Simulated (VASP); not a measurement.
Wanted: the native input for a VASP 6.6.1 run.

```yaml
Task: single point
Functional: PBE
Potentials_or_basis: VASP PAW PBE potentials, release 64 (Pb_d, Si, Cu)
Cutoff: 520 eV
k_mesh: 12 × 12 × 10
Occupations: gaussian, width 0.1 eV
Spin: no spin polarisation
Dipole_correction: no
Further_INCAR_settings: ALGO = Fast; EDIFF = 1e-06; NBANDS = 22
```

The structure of CuSiPb lies in POSCAR:

```
CuSiPb
1.0
    4.0807262487      0.0000000000      0.0000000000
   -2.0403631244      3.5340125973      0.0000000000
    0.0000000000      0.0000000000      4.3182434741
Pb Si Cu
1 1 1
Direct
    0.3333333333      0.6666666667      0.0000000000
    0.6666666667      0.3333333333      0.5000000000
    0.0000000000      0.0000000000      0.5000000000
```

The cell comes from a database or a generator and needn't be the stable form of this composition.

The cell isn't the ideal one: Ca -> Pb on all its sites, cell and atoms relaxed.

The input as run:

INCAR

```
SYSTEM = CuSiPb
  PREC = Accurate
  ENCUT = 520
  EDIFF = 1E-6
  ISMEAR = 0
  SIGMA = 0.1
  LREAL = .FALSE.
  LASPH = .TRUE.
  NELM = 100
  ALGO = Fast
  ISIF = 2
  LWAVE = .FALSE.
  LCHARG = .TRUE.
  GGA = PE
  LELF = .TRUE.
  LVHAR = .TRUE.
  NBANDS = 22
```

KPOINTS

```
Automatic mesh
0
G
  12 12 10
  0 0 0
```

Potentials or basis: VASP PAW PBE potentials, release 64 (Pb_d, Si, Cu).

Command:

```bash
$ cat potpaw_PBE.64/Pb_d/POTCAR potpaw_PBE.64/Si/POTCAR potpaw_PBE.64/Cu/POTCAR > POTCAR
$ mpirun -np 1 vasp_std > vasp.out
```

It gave:

```yaml
Pressure: 0.2 GPa
Band_gap_on_the_k_mesh: none (metal or under the smearing width)
```

Wall time 71 s on 1 thread of Intel(R) Xeon(R) 6975P-C (Granite Rapids), with other jobs on the host, peak memory 0.29 GiB.
